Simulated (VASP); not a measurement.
# Hg11S12 (a cell with a defect) in VASP: single point with HSE06

Aim: the single point of Hg11S12 (a cell with a defect) with HSE06.

Program: VASP 6.6.1. These are calculated values, not measurements. Logs are shortened: lines on timing, memory, paths and dates and some standing lists are left out, and cuts for length are marked.

**1. The cell of the first run**

The cell holds a defect, 23 atoms: a = 8.932 Å, b = 8.932 Å, c = 9.760 Å, α = 90.00°, β = 90.00°, γ = 120.00°.

**2. Single point, HSE06**

POSCAR

```
Hg11S12
1.0
    8.9323426464      0.0000000582      0.0000000000
   -4.4661713736      7.7356356179      0.0000000000
    0.0000000000      0.0000000000      9.7604129139
Hg S
11 12
Direct
    0.0980238808      0.0316966433      0.6631373263
    0.4342772307      0.3642128245      0.0119689752
   -0.0383147408      0.1021432079      0.3435890045
    0.1346792241      0.5126092366      0.6932928997
    0.3741638753      0.8963199475     -0.0222081995
   -0.0236529402      0.6325645999      0.3675472522
    0.5880623751     -0.0353209929      0.6449563781
    0.8642774579      0.3617327467      0.0173866490
    0.4544878324      0.0596606834      0.3249007814
    0.8693493099      0.9157854312     -0.0196180019
    0.5631500459      0.6522809915      0.3028041396
    0.2189903163     -0.0703803134      0.1713730415
    0.2032650341      0.2559407490      0.4975039800
    0.0416739023      0.2986788120      0.8664621330
    0.3332111521      0.5188765927      0.1427022970
    0.2109310770      0.7375251555      0.5316678642
   -0.0158400416      0.8000114079      0.8215655487
    0.7635380209      0.0293852236      0.1502428648
    0.6926439856      0.1863212074      0.4760335095
    0.5401062337      0.2200623828      0.8752707428
    0.7608823430      0.4770836955      0.1945584231
    0.7840127707      0.7828857537      0.4692326625
    0.4870555924      0.7595406860      0.8255190375
```

INCAR.step1

```
PREC = Accurate
ENCUT = 520
EDIFF = 1E-5
ISMEAR = -1
SIGMA = 0.01
LREAL = Auto
LASPH = True
NELM = 100
ALGO = Normal
ISIF = 2
LWAVE = True
LCHARG = False
NBANDS = 119
GGA = PE
NELECT = 206.0
LUSENCCL = False
```

INCAR.step2

```
PREC = Accurate
ENCUT = 520
EDIFF = 1E-6
ISMEAR = -1
SIGMA = 0.01
LREAL = Auto
LASPH = True
NELM = 100
ALGO = Normal
ISIF = 2
LWAVE = False
LCHARG = False
GGA = PE
LHFCALC = True
HFSCREEN = 0.2079
PRECFOCK = Fast
NBANDS = 119
ISTART = 1
NELECT = 206.0
LUSENCCL = False
```

KPOINTS

```
Automatic mesh
0
Gamma
  1 1 1
```

Potentials or basis: VASP PAW PBE potentials, release 64 (Hg, S).

Started as:

```bash
$ cat potpaw_PBE.64/Hg/POTCAR potpaw_PBE.64/S/POTCAR > POTCAR
$ cp INCAR.step1 INCAR
$ mpirun -np 1 vasp_gam > vasp.out
$ cp INCAR.step2 INCAR
$ mpirun -np 1 vasp_gam > vasp.out
```

OUTCAR:

```text
PREC = Accurate
   ENCUT = 520
   EDIFF = 1E-6
   ISMEAR = -1
   LREAL = Auto
   LASPH = True
   NELM = 100
   ISIF = 2
   GGA = PE
   LHFCALC = True
   HFSCREEN = 0.2079
   PRECFOCK = Fast
   ISTART = 1
   NELECT = 206.0

 ion  position               nearest neighbor table
   1  0.098  0.032  0.663-  17 2.37  13 2.37  22 3.19  14 3.33   3 3.52  10 3.57
   2  0.434  0.364  0.012-  20 2.36  15 2.37  21 3.12  11 3.61   8 3.85
   3  0.962  0.102  0.344-  13 2.42  18 2.44  22 2.76  19 3.13   1 3.52  10 3.83  11 3.83
   4  0.135  0.513  0.693-  14 2.37  16 2.37  23 3.08  13 3.27   8 3.79   6 3.84
   5  0.374  0.896  0.978-  23 2.44  12 2.45  20 2.70   9 3.62   7 3.66
   6  0.976  0.633  0.368-  21 2.41  16 2.42  22 2.84  12 3.11  11 3.83   4 3.84
   7  0.588  0.965  0.645-  23 2.37  19 2.38  16 3.14   9 3.59   5 3.66
   8  0.864  0.362  0.017-  21 2.42  14 2.43  20 2.87  18 2.94   4 3.79   2 3.85
   9  0.454  0.060  0.325-  19 2.36  12 2.36  16 3.29   7 3.59   5 3.62
  10  0.869  0.916  0.980-  17 2.36  18 2.37  14 3.17   1 3.57   3 3.83
  11  0.563  0.652  0.303-  22 2.36  15 2.37  21 3.07  18 3.28   2 3.61   3 3.83   6 3.83
  12  0.219  0.930  0.171-   9 2.36   5 2.45   6 3.11
  13  0.203  0.256  0.498-   1 2.37   3 2.42   4 3.27
  14  0.042  0.299  0.866-   4 2.37   8 2.43  10 3.17   1 3.33
  15  0.333  0.519  0.143-   2 2.37  11 2.37
  16  0.211  0.738  0.532-   4 2.37   6 2.42   7 3.14   9 3.29
  17  0.984  0.800  0.822-  10 2.36   1 2.37
  18  0.764  0.029  0.150-  10 2.37   3 2.44   8 2.94  11 3.28
  19  0.693  0.186  0.476-   9 2.36   7 2.38   3 3.13
  20  0.540  0.220  0.875-   2 2.36   5 2.70   8 2.87
  21  0.761  0.477  0.195-   6 2.41   8 2.42  11 3.07   2 3.12
  22  0.784  0.783  0.469-  11 2.36   3 2.76   6 2.84   1 3.19
  23  0.487  0.760  0.826-   7 2.37   5 2.44   4 3.08

  LATTYP: Found a hexagonal cell.
 ALAT       =     8.9323426464
 C/A-ratio  =     1.0927047137

  Lattice vectors:

 A1 = (   8.9323426464,   0.0000000582,   0.0000000000)
 A2 = (  -4.4661713736,   7.7356356179,   0.0000000000)
 A3 = (   0.0000000000,   0.0000000000,   9.7604129139)

Analysis of symmetry for initial positions (statically):
=====================================================================
 Subroutine PRICEL returns:
 Original cell was already a primitive cell.

 Routine SETGRP: Setting up the symmetry group for a
 hexagonal supercell.

 Subroutine GETGRP returns: Found  1 space group operations
 (whereof  1 operations were pure point group operations)
 out of a pool of 24 trial point group operations.

The static configuration has the point symmetry C_1 .

Analysis of symmetry for dynamics (positions and initial velocities):
=====================================================================
 Subroutine PRICEL returns:
 Original cell was already a primitive cell.

 Routine SETGRP: Setting up the symmetry group for a
 hexagonal supercell.

 Subroutine GETGRP returns: Found  1 space group operations
 (whereof  1 operations were pure point group operations)
 out of a pool of 24 trial point group operations.

The dynamic configuration has the point symmetry C_1 .

 Subroutine INISYM returns: Found  1 space group operations
 (whereof  1 operations are pure point group operations),
 and found     1 'primitive' translations

----------------------------------------------------------------------------------------

                                     Primitive cell

  volume of cell :     674.4186

  direct lattice vectors                    reciprocal lattice vectors
     8.932342646  0.000000058  0.000000000     0.111952713  0.064635930 -0.000000000
    -4.466171374  7.735635618  0.000000000    -0.000000001  0.129271859  0.000000000
     0.000000000  0.000000000  9.760412914     0.000000000 -0.000000000  0.102454682

  length of vectors
     8.932342646  8.932342646  9.760412914     0.129271859  0.129271859  0.102454682

  position of ions in fractional coordinates (direct lattice)
     0.098023881  0.031696643  0.663137326
     0.434277231  0.364212825  0.011968975
     0.961685259  0.102143208  0.343589004
     0.134679224  0.512609237  0.693292900
     0.374163875  0.896319947  0.977791801
     0.976347060  0.632564600  0.367547252
[... 15 lines left out ...]
     0.784012771  0.782885754  0.469232662
     0.487055592  0.759540686  0.825519038

  ion indices of the primitive-cell ions
   primitive index   ion index
                 1           1
                 2           2
                 3           3
                 4           4
                 5           5
                 6           6
[... 15 lines left out ...]
                22          22
                23          23

----------------------------------------------------------------------------------------

 KPOINTS: Automatic mesh

Automatic generation of k-mesh.
 Grid dimensions read from file:
 generate k-points for:    1    1    1

 Generating k-lattice:

  Cartesian coordinates                     Fractional coordinates (reciprocal lattice)
     0.111952713  0.064635930 -0.000000000     1.000000000  0.000000000  0.000000000
    -0.000000001  0.129271859  0.000000000     0.000000000  1.000000000  0.000000000
     0.000000000 -0.000000000  0.102454682     0.000000000  0.000000000  1.000000000

  Length of vectors
     0.129271859  0.129271859  0.102454682

  Shift w.r.t. Gamma in fractional coordinates (k-lattice)
     0.000000000  0.000000000  0.000000000

 Subroutine IBZKPT returns following result:
 ===========================================

 Found      1 irreducible k-points:

 Following reciprocal coordinates:
            Coordinates               Weight
  0.000000  0.000000  0.000000      1.000000
   k-points           NKPTS =      1   k-points in BZ     NKDIM =      1   number of bands    NBANDS=    119
   number of dos      NEDOS =    301   number of ions     NIONS =     23
   total plane-waves  NPLWV = 392000
   dimension x,y,z NGX =    70 NGY =   70 NGZ =   80
   dimension x,y,z NGXF=   140 NGYF=  140 NGZF=  160
   ions per type =              11  12
   NGX,Y,Z   is equivalent  to a cutoff of  13.03, 13.03, 13.63 a.u.
   NGXF,Y,Z  is equivalent  to a cutoff of  26.06, 26.06, 27.25 a.u.
 SYSTEM =  unknown system
   PREC   = accura    normal or accurate (medium, high low for compatibility)
   ISTART =      1    job   : 0-new  1-cont  2-samecut
   ICHARG =      0    charge: 1-file 2-atom 10-const
   ISPIN  =      1    spin polarized calculation?
   LNONCOLLINEAR =      F non collinear calculations
   LSORBIT =      F    spin-orbit coupling
   LASPH  =      T    aspherical Exc in radial PAW
   ENCUT  =  520.0 eV  38.22 Ry    6.18 a.u.  16.61 16.61 18.15*2*pi/ulx,y,z
   NELM   =    100;   NELMIN=  2; NELMDL=  0     # of ELM steps
   EDIFF  = 0.1E-05   stopping-criterion for ELM
   LREAL  =      T    real-space projection
   EDIFFG = 0.1E-04   stopping-criterion for IOM
   NSW    =      0    number of steps for IOM
   IBRION =     -1    ionic relax: 0-MD 1-quasi-New 2-CG
   NFREE  =      0    steps in history (QN), initial steepest desc. (CG)
   ISIF   =      2    stress and relaxation
   ISYM   =      3    0-nonsym 1-usesym 2-fastsym
   POTIM  = 0.5000    time-step for ionic-motion
   TEBEG  =    0.0;   TEEND  =   0.0 temperature during run
   PSTRESS=    0.0 pullay stress
   NELECT =     206.0000    total number of electrons
   NUPDOWN=      -1.0000    fix difference up-down
   EMIN   =  10.00;   EMAX   =-10.00  energy-range for DOS
   EFERMI =   0.00;   METHOD = LEGACY
   ISMEAR =    -1;   SIGMA  =   0.01  broadening in eV -4-tet -1-fermi 0-gaus
   EFERMI_NEDOS =   21; number of points for ismear=-14 and -15
   IALGO  =     38    algorithm
   IMIX   =      1    mixing-type and parameters
     AMIX     =   0.40;   BMIX     =  1.00
     AMIX_MAG =   1.60;   BMIX_MAG =  1.00
  volume/ion in A,a.u.               =      29.32       197.88
  Fermi-wavevector in a.u.,A,eV,Ry     =   1.102522  2.083465 16.538635  1.215555
  Thomas-Fermi vector in A             =   2.238966
   LORBIT       =      0    0 simple, 1 ext, 2 COOP (PROOUT), +10 PAW based schemes
   GGA     = PE    functional components
   LHFCALC =     T    Hartree Fock is set to
   PRECFOCK=fast      Normal, Fast or Accurate (Low or Medium for compatibility)
   ENCUT4O =  -1.0   cutoff for four orbital integrals eV
   NKREDX  =     1    reduce k-point grid by
   NKREDY  =     1    reduce k-point grid by
   NKREDZ  =     1    reduce k-point grid by
   AEXX    =    0.2500 exact exchange contribution
   HFSCREEN=    0.2079 screening length (either q_TF or 0.3 A-1)
   HFSCREENC=   0.2079 screening length for correlation (either q_TF or 0.3 A-1)
   ENCUTFOCK=  -1.0 apply spherical cutoff to Coloumb kernel
   IVDW    =     0    specifies the selected vdW correction
   LEPSILON=     F    determine dielectric tensor
   LRPA    =     F    only Hartree local field effects (RPA)
 non-spin polarized calculation
  energy-cutoff  :      520.00
  volume of cell :      674.42
 maximum number of plane-waves:      9079
 NGX is ok and might be reduce to    70
  NGX = 36; NGY = 36; NGZ = 40

 number of electron     206.0000002 magnetization

 Free energy of the ion-electron system (eV)
  ---------------------------------------------------
  ext. energy  EPLUGINS =         0.00000000
  ---------------------------------------------------
  free energy    TOTEN  =       -65.07323508 eV

  energy without entropy =      -65.07323508  energy(sigma->0) =      -65.07323508

 E-fermi :   0.4282     XC(G=0):  -7.1313

 val. band max:        0.1712022799   @ k =   0.0000   0.0000   0.0000
 cond. band min:       2.6520195134   @ k =   0.0000   0.0000   0.0000
 fundamental gap:      2.4808172335
 Fermi energy:         0.4282486043

 k-point     1 :       0.0000    0.0000    0.0000
  band No.  band energies     occupation
      1     -13.9441      2.00000
      2     -13.6493      2.00000
      3     -13.4450      2.00000
      4     -13.2604      2.00000
      5     -13.1452      2.00000
      6     -13.0668      2.00000
[... 107 lines left out ...]
    114       4.5221      0.00000
    115       4.6405      0.00000
 [bands above 115 left out]

------------------------ aborting loop because EDIFF is reached ----------------------------------------

  FORCE on cell =-STRESS in cart. coord.  units (eV):
  Direction    XX          YY          ZZ          XY          YZ          ZX
  --------------------------------------------------------------------------------------
  -------------------------------------------------------------------------------------
  Total       13.5740395     14.8343276     11.2484253      0.1848784     -1.5245011      0.6629660
  in kB       32.2470596     35.2410531     26.7222327      0.4392050     -3.6216689      1.5749699
  external PRESSURE =      31.4034485 kB  Pullay stress =       0.0000000 kB

 VOLUME and BASIS-vectors are now :
 -----------------------------------------------------------------------------
  energy-cutoff  :      520.00
  volume of cell :      674.42
      direct lattice vectors                 reciprocal lattice vectors
     8.932342646  0.000000058  0.000000000     0.111952713  0.064635930 -0.000000000
    -4.466171374  7.735635618  0.000000000    -0.000000001  0.129271859  0.000000000
     0.000000000  0.000000000  9.760412914     0.000000000 -0.000000000  0.102454682

 POSITION                                       TOTAL-FORCE (eV/Angst)
 -----------------------------------------------------------------------------------
      0.73402      0.24519      6.47249         0.002121     -0.021765     -0.017993
      2.25248      2.81742      0.11682         0.001099     -0.002112     -0.004777
      8.13391      0.79014      3.35357        -0.040074     -0.039688      0.044303
     -1.08640      3.96536      6.76682         0.010542      0.008520      0.018395
     -0.66096      6.93360      9.54365         0.000341      0.053005     -0.024984
      5.89592      4.89329      3.58741        -0.023524      0.022518      0.001113
[... 15 lines left out ...]
      3.50657      6.05612      4.57990        -0.061061     -0.019631     -0.180593
      0.95831      5.87553      8.05741        -0.114314      0.191047     -0.048871
 -----------------------------------------------------------------------------------
    total drift:                                0.002983     -0.001711      0.000739

  FREE ENERGIE OF THE ION-ELECTRON SYSTEM (eV)
  ---------------------------------------------------
  free  energy   TOTEN  =       -65.0732350784 eV

  energy  without entropy=      -65.0732350784  energy(sigma->0) =      -65.07323508
```

Wall time 3.1 min (1 × NVIDIA H100 80GB with 1 thread of AMD EPYC 7R13 (Zen 3), shared host); peak memory 1.5 GiB.

Results:

```yaml
Free_energy: -65.0732 eV
Largest_force: 0.265 eV/Å
```

Forces in eV/Å, atoms in the order of the input:
```
Hg   0.002 -0.022 -0.018
Hg   0.001 -0.002 -0.005
Hg  -0.040 -0.040  0.044
Hg   0.011  0.009  0.018
Hg   0.000  0.053 -0.025
Hg  -0.024  0.023  0.001
Hg   0.000  0.010  0.000
Hg  -0.017 -0.050 -0.003
Hg   0.009  0.005  0.001
Hg   0.005 -0.012 -0.008
Hg   0.003  0.005 -0.014
S    0.209  0.043  0.016
S   -0.098 -0.210  0.025
S   -0.157  0.160 -0.036
S    0.226  0.004  0.066
S   -0.101 -0.183 -0.034
S   -0.119  0.234  0.036
S    0.198  0.000 -0.034
S   -0.080 -0.238  0.040
S   -0.066  0.014  0.160
S    0.213  0.028 -0.002
S   -0.061 -0.020 -0.181
S   -0.114  0.191 -0.049
```

Levels at points of the mesh, in eV from the Fermi level:
| k point | band 99 | band 100 | band 101 | band 102 | band 103 | band 104 | band 105 | band 106 | band 107 | band 108 |
| --- | --- | --- | --- | --- | --- | --- | --- | --- | --- | --- |
| (0.00, 0.00, 0.00) | -0.79 | -0.75 | -0.58 | -0.48 | -0.26 | 2.22 | 2.99 | 3.10 | 3.21 | 3.70 |

Caveat: the k points lie up to 0.81 Å⁻¹ apart, too coarse for converged energies, forces and pressures; the cell carries a net charge on a neutralising background, which shifts energy and pressure; the cell is charged against a uniform background, so pressure and absolute levels hang on convention; the PAW data sets were made with another functional, which shifts forces and pressure a little; spin-orbit coupling is left out, which moves the levels of the heavy elements.
